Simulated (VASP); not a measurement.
# CaNi2 (Fd-3m) in VASP: single point with PBEsol

Aim: the single point of CaNi2 with PBEsol.

Everything below comes from runs of VASP 6.6.1. Logs are shortened: lines on timing, memory, paths and dates and some standing lists are left out, and cuts for length are marked.

## (1) Starting point

The structure is cubic, space group Fd-3m (No. 227). Conventional cell: a = 7.125 Å, b = 7.125 Å, c = 7.125 Å, α = 90.00°, β = 90.00°, γ = 90.00°. Ni (site symmetry -3m) is surrounded by 6 Ni at 2.52 Å. Ca (site symmetry -43m) is surrounded by 12 Ni at 2.95 Å and 4 Ca at 3.09 Å.

The cell is a database's computed one.

## (2) Single point, PBEsol, collinear spin, typed start

INCAR reads:

```
PREC     = Accurate       # precision mode
ENCUT    = 520            # plane-wave cutoff, eV
EDIFF    = 1E-6           # SCF threshold, eV
ISMEAR   = -1             # smearing method
SIGMA    = 0.05           # smearing width, eV
LREAL    = False          # projectors in reciprocal space
LASPH    = True           # aspherical terms in the spheres
NELM     = 150            # most SCF steps
ALGO     = Normal         # electronic algorithm
ISIF     = 2              # what is computed and relaxed
LWAVE    = False          # write WAVECAR
LCHARG   = False          # write CHGCAR
ISPIN    = 2              # spin polarisation
MAGMOM   = 1 1 1 1 0 0    # initial moments
LORBIT   = 11             # projections on sites
LMAXMIX  = 4              # l up to which the mixer works
GGA      = PS             # functional
NBANDS   = 43             # bands
```

KPOINTS reads:

```
Automatic mesh
0
Gamma
  7 7 7
```

POSCAR reads:

```
CaNi2
1.0
    0.0000000000      3.5626648874      3.5626648874
    3.5626648874      0.0000000000      3.5626648874
    3.5626648874      3.5626648874      0.0000000000
Ni Ca
4 2
Direct
    0.1250000000      0.1250000000      0.6250000000
    0.1250000000      0.6250000000      0.1250000000
    0.6250000000      0.1250000000      0.1250000000
    0.1250000000      0.1250000000      0.1250000000
    0.7500000000      0.7500000000      0.7500000000
    0.5000000000      0.5000000000      0.5000000000
```

Potentials or basis: VASP PAW PBE potentials, release 64 (Ni, Ca_sv).

Command:

```console
cat potpaw_PBE.64/Ni/POTCAR potpaw_PBE.64/Ca_sv/POTCAR > POTCAR
mpirun -np 1 vasp_std > vasp.out
```

OUTCAR:

```text
PREC = Accurate
   ENCUT = 520
   EDIFF = 1E-6
   ISMEAR = -1
   LREAL = False
   LASPH = True
   NELM = 150
   ISIF = 2
   ISPIN = 2
   LORBIT = 11
   GGA = PS

 ion  position               nearest neighbor table
   1  0.125  0.125  0.625-   4 2.52   2 2.52   3 2.52   4 2.52   2 2.52   3 2.52   5 2.95   5 2.95
                             6 2.95   6 2.95   5 2.95   6 2.95
   2  0.125  0.625  0.125-   4 2.52   1 2.52   1 2.52   3 2.52   4 2.52   3 2.52   6 2.95   5 2.95
                             5 2.95   6 2.95   5 2.95   6 2.95
   3  0.625  0.125  0.125-   4 2.52   1 2.52   2 2.52   1 2.52   2 2.52   4 2.52   6 2.95   5 2.95
                             6 2.95   5 2.95   6 2.95   5 2.95
   4  0.125  0.125  0.125-   1 2.52   2 2.52   3 2.52   1 2.52   2 2.52   3 2.52   5 2.95   6 2.95
                             5 2.95   6 2.95   5 2.95   6 2.95
   5  0.750  0.750  0.750-   1 2.95   2 2.95   3 2.95   2 2.95   3 2.95   4 2.95   1 2.95   3 2.95
                             4 2.95   1 2.95   2 2.95   4 2.95   6 3.09   6 3.09   6 3.09   6 3.09
   6  0.500  0.500  0.500-   1 2.95   2 2.95   4 2.95   1 2.95   3 2.95   4 2.95   2 2.95   3 2.95
                             4 2.95   1 2.95   2 2.95   3 2.95   5 3.09   5 3.09   5 3.09   5 3.09

  LATTYP: Found a face centered cubic cell.
 ALAT       =     7.1253297748

  Lattice vectors:

 A1 = (   0.0000000000,   3.5626648874,   3.5626648874)
 A2 = (   3.5626648874,   0.0000000000,   3.5626648874)
 A3 = (   3.5626648874,   3.5626648874,   0.0000000000)

Analysis of symmetry for initial positions (statically):
=====================================================================
 Subroutine PRICEL returns:
 Original cell was already a primitive cell.

 Routine SETGRP: Setting up the symmetry group for a
 face centered cubic supercell.

 Subroutine GETGRP returns: Found 48 space group operations
 (whereof 24 operations were pure point group operations)
 out of a pool of 48 trial point group operations.

The static configuration has the point symmetry T_d .
 The point group associated with its full space group is O_h .

Analysis of symmetry for dynamics (positions and initial velocities):
=====================================================================
 Subroutine PRICEL returns:
 Original cell was already a primitive cell.

 Routine SETGRP: Setting up the symmetry group for a
 face centered cubic supercell.

 Subroutine GETGRP returns: Found 48 space group operations
 (whereof 24 operations were pure point group operations)
 out of a pool of 48 trial point group operations.

The dynamic configuration has the point symmetry T_d .
 The point group associated with its full space group is O_h .

Analysis of structural, dynamic, and magnetic symmetry:
=====================================================================
 Subroutine PRICEL returns:
 Original cell was already a primitive cell.

 Routine SETGRP: Setting up the symmetry group for a
 face centered cubic supercell.

 Subroutine GETGRP returns: Found 48 space group operations
 (whereof 24 operations were pure point group operations)
 out of a pool of 48 trial point group operations.

The overall configuration has the point symmetry T_d .
 The point group associated with its full space group is O_h .

 Subroutine INISYM returns: Found 48 space group operations
 (whereof 24 operations are pure point group operations),
 and found     1 'primitive' translations

----------------------------------------------------------------------------------------

                                     Primitive cell

  volume of cell :      90.4388

  direct lattice vectors                    reciprocal lattice vectors
     0.000000000  3.562664887  3.562664887    -0.140344381  0.140344381  0.140344381
     3.562664887  0.000000000  3.562664887     0.140344381 -0.140344381  0.140344381
     3.562664887  3.562664887  0.000000000     0.140344381  0.140344381 -0.140344381

  length of vectors
     5.038369002  5.038369002  5.038369002     0.243083599  0.243083599  0.243083599

  position of ions in fractional coordinates (direct lattice)
     0.125000000  0.125000000  0.625000000
     0.125000000  0.625000000  0.125000000
     0.625000000  0.125000000  0.125000000
     0.125000000  0.125000000  0.125000000
     0.750000000  0.750000000  0.750000000
     0.500000000  0.500000000  0.500000000

  ion indices of the primitive-cell ions
   primitive index   ion index
                 1           1
                 2           2
[... 57 lines left out ...]
   dimension x,y,z NGXF=    80 NGYF=   80 NGZF=   80
   ions per type =               4   2
   NGX,Y,Z   is equivalent  to a cutoff of  13.20, 13.20, 13.20 a.u.
   NGXF,Y,Z  is equivalent  to a cutoff of  26.40, 26.40, 26.40 a.u.
 SYSTEM =  unknown system
   PREC   = accura    normal or accurate (medium, high low for compatibility)
   ISTART =      0    job   : 0-new  1-cont  2-samecut
   ICHARG =      2    charge: 1-file 2-atom 10-const
   ISPIN  =      2    spin polarized calculation?
   LNONCOLLINEAR =      F non collinear calculations
   LSORBIT =      F    spin-orbit coupling
   LASPH  =      T    aspherical Exc in radial PAW
   ENCUT  =  520.0 eV  38.22 Ry    6.18 a.u.   9.37  9.37  9.37*2*pi/ulx,y,z
   NELM   =    150;   NELMIN=  2; NELMDL= -5     # of ELM steps
   EDIFF  = 0.1E-05   stopping-criterion for ELM
   LREAL  =      F    real-space projection
   EDIFFG = 0.1E-04   stopping-criterion for IOM
   NSW    =      0    number of steps for IOM
   IBRION =     -1    ionic relax: 0-MD 1-quasi-New 2-CG
   NFREE  =      0    steps in history (QN), initial steepest desc. (CG)
   ISIF   =      2    stress and relaxation
   ISYM   =      2    0-nonsym 1-usesym 2-fastsym
   POTIM  = 0.5000    time-step for ionic-motion
   TEBEG  =    0.0;   TEEND  =   0.0 temperature during run
   PSTRESS=    0.0 pullay stress
   NELECT =      60.0000    total number of electrons
   NUPDOWN=      -1.0000    fix difference up-down
   EMIN   =  10.00;   EMAX   =-10.00  energy-range for DOS
   EFERMI =   0.00;   METHOD = LEGACY
   ISMEAR =    -1;   SIGMA  =   0.05  broadening in eV -4-tet -1-fermi 0-gaus
   EFERMI_NEDOS =   21; number of points for ismear=-14 and -15
   IALGO  =     38    algorithm
   IMIX   =      4    mixing-type and parameters
     AMIX     =   0.40;   BMIX     =  1.00
     AMIX_MAG =   1.60;   BMIX_MAG =  1.00
  volume/ion in A,a.u.               =      15.07       101.72
  Fermi-wavevector in a.u.,A,eV,Ry     =   1.427820  2.698189 27.737808  2.038671
  Thomas-Fermi vector in A             =   2.547949
   LORBIT       =     11    0 simple, 1 ext, 2 COOP (PROOUT), +10 PAW based schemes
   GGA     = PS    functional components
   LHFCALC =     F    Hartree Fock is set to
   AEXX    =    0.0000 exact exchange contribution
   IVDW    =     0    specifies the selected vdW correction
   LEPSILON=     F    determine dielectric tensor
   LRPA    =     F    only Hartree local field effects (RPA)
 spin polarized calculation
  energy-cutoff  :      520.00
  volume of cell :       90.44
 maximum number of plane-waves:      2461
 NGX is ok and might be reduce to    40
   NGX = 19   NGY = 19   NGZ = 19

 number of electron      60.0000010 magnetization       0.0093762

 number of electron      60.0000010 magnetization      -0.0012367

 Free energy of the ion-electron system (eV)
  ---------------------------------------------------
  ext. energy  EPLUGINS =         0.00000000
  ---------------------------------------------------
  free energy    TOTEN  =       -29.89252078 eV

  energy without entropy =      -29.84213854  energy(sigma->0) =      -29.86732966

 E-fermi :   6.4323     XC(G=0): -11.6659

 val. band max:        6.4322859950   @ k =   0.1429   0.1429   0.0000
 cond. band min:       6.4538929639   @ k =  -0.2857   0.4286   0.1429
 fundamental gap:      0.0216069689
 Fermi energy:         6.4323367675

 spin component 1

 k-point     1 :       0.0000    0.0000    0.0000
  band No.  band energies     occupation
      1     -33.5928      1.00000
      2     -33.4157      1.00000
      3     -14.8903      1.00000
      4     -14.8903      1.00000
      5     -14.8903      1.00000
      6     -14.5377      1.00000
[... 889 lines left out ...]
     41      11.9466      0.00000
     42      12.0904      0.00000
 Fermi energy:         6.4323367675

 spin component 2

 k-point     1 :       0.0000    0.0000    0.0000
  band No.  band energies     occupation
      1     -33.5928      1.00000
      2     -33.4157      1.00000
      3     -14.8902      1.00000
      4     -14.8902      1.00000
      5     -14.8902      1.00000
      6     -14.5377      1.00000
[... 889 lines left out ...]
     41      11.9466      0.00000
     42      12.0904      0.00000
 [bands above 42 left out]

------------------------ aborting loop because EDIFF is reached ----------------------------------------

  FORCE on cell =-STRESS in cart. coord.  units (eV):
  Direction    XX          YY          ZZ          XY          YZ          ZX
  --------------------------------------------------------------------------------------
  -------------------------------------------------------------------------------------
  Total       -1.2597938     -1.2597938     -1.2597938      0.0000000      0.0000000      0.0000000
  in kB      -22.3179928    -22.3179928    -22.3179928      0.0000000      0.0000000      0.0000000
  external PRESSURE =     -22.3179928 kB  Pullay stress =       0.0000000 kB

 VOLUME and BASIS-vectors are now :
 -----------------------------------------------------------------------------
  energy-cutoff  :      520.00
  volume of cell :       90.44
      direct lattice vectors                 reciprocal lattice vectors
     0.000000000  3.562664887  3.562664887    -0.140344381  0.140344381  0.140344381
     3.562664887  0.000000000  3.562664887     0.140344381 -0.140344381  0.140344381
     3.562664887  3.562664887  0.000000000     0.140344381  0.140344381 -0.140344381

 POSITION                                       TOTAL-FORCE (eV/Angst)
 -----------------------------------------------------------------------------------
      2.67200      2.67200      0.89067        -0.000000      0.000000     -0.000000
      2.67200      0.89067      2.67200        -0.000000      0.000000      0.000000
      0.89067      2.67200      2.67200        -0.000000      0.000000      0.000000
      0.89067      0.89067      0.89067        -0.000000      0.000000     -0.000000
      5.34400      5.34400      5.34400        -0.000000     -0.000000     -0.000000
      3.56266      3.56266      3.56266         0.000000      0.000000      0.000000
 -----------------------------------------------------------------------------------
    total drift:                                0.000000     -0.000000      0.000000

  FREE ENERGIE OF THE ION-ELECTRON SYSTEM (eV)
  ---------------------------------------------------
  free  energy   TOTEN  =       -29.8925207789 eV

  energy  without entropy=      -29.8421385443  energy(sigma->0) =      -29.86732966

 total charge

# of ion       s       p       d       tot
------------------------------------------
    1        0.530   0.373   8.353   9.256
    2        0.530   0.373   8.353   9.256
    3        0.530   0.373   8.353   9.256
    4        0.530   0.373   8.353   9.256
    5        2.078   5.855   0.350   8.282
    6        2.078   5.855   0.350   8.282
--------------------------------------------------
tot          6.273  13.202  34.112  53.587

 magnetization (x)

# of ion       s       p       d       tot
------------------------------------------
    1        0.000   0.000  -0.000  -0.000
    2        0.000   0.000  -0.000  -0.000
    3        0.000   0.000  -0.000  -0.000
    4        0.000   0.000  -0.000  -0.000
    5       -0.000   0.000   0.000   0.000
    6       -0.000   0.000   0.000   0.000
--------------------------------------------------
tot          0.000   0.000  -0.001  -0.001
```

It took 3.9 min on 1 thread of Intel Xeon Platinum 8488C (Sapphire Rapids), shared host; peak memory 0.35 GiB.

What came out:

```yaml
Free_energy: -29.8925 eV
Pressure: -2.2 GPa
Band_gap_on_the_k_mesh: none (metal or under the smearing width)
Net_moment: 0.00 μB per cell
Valence_electrons_inside_the_program's_atomic_spheres: Ni 9.26; Ca 8.28
```

Caveat: the PAW data sets were made with another functional, which shifts forces and pressure a little.
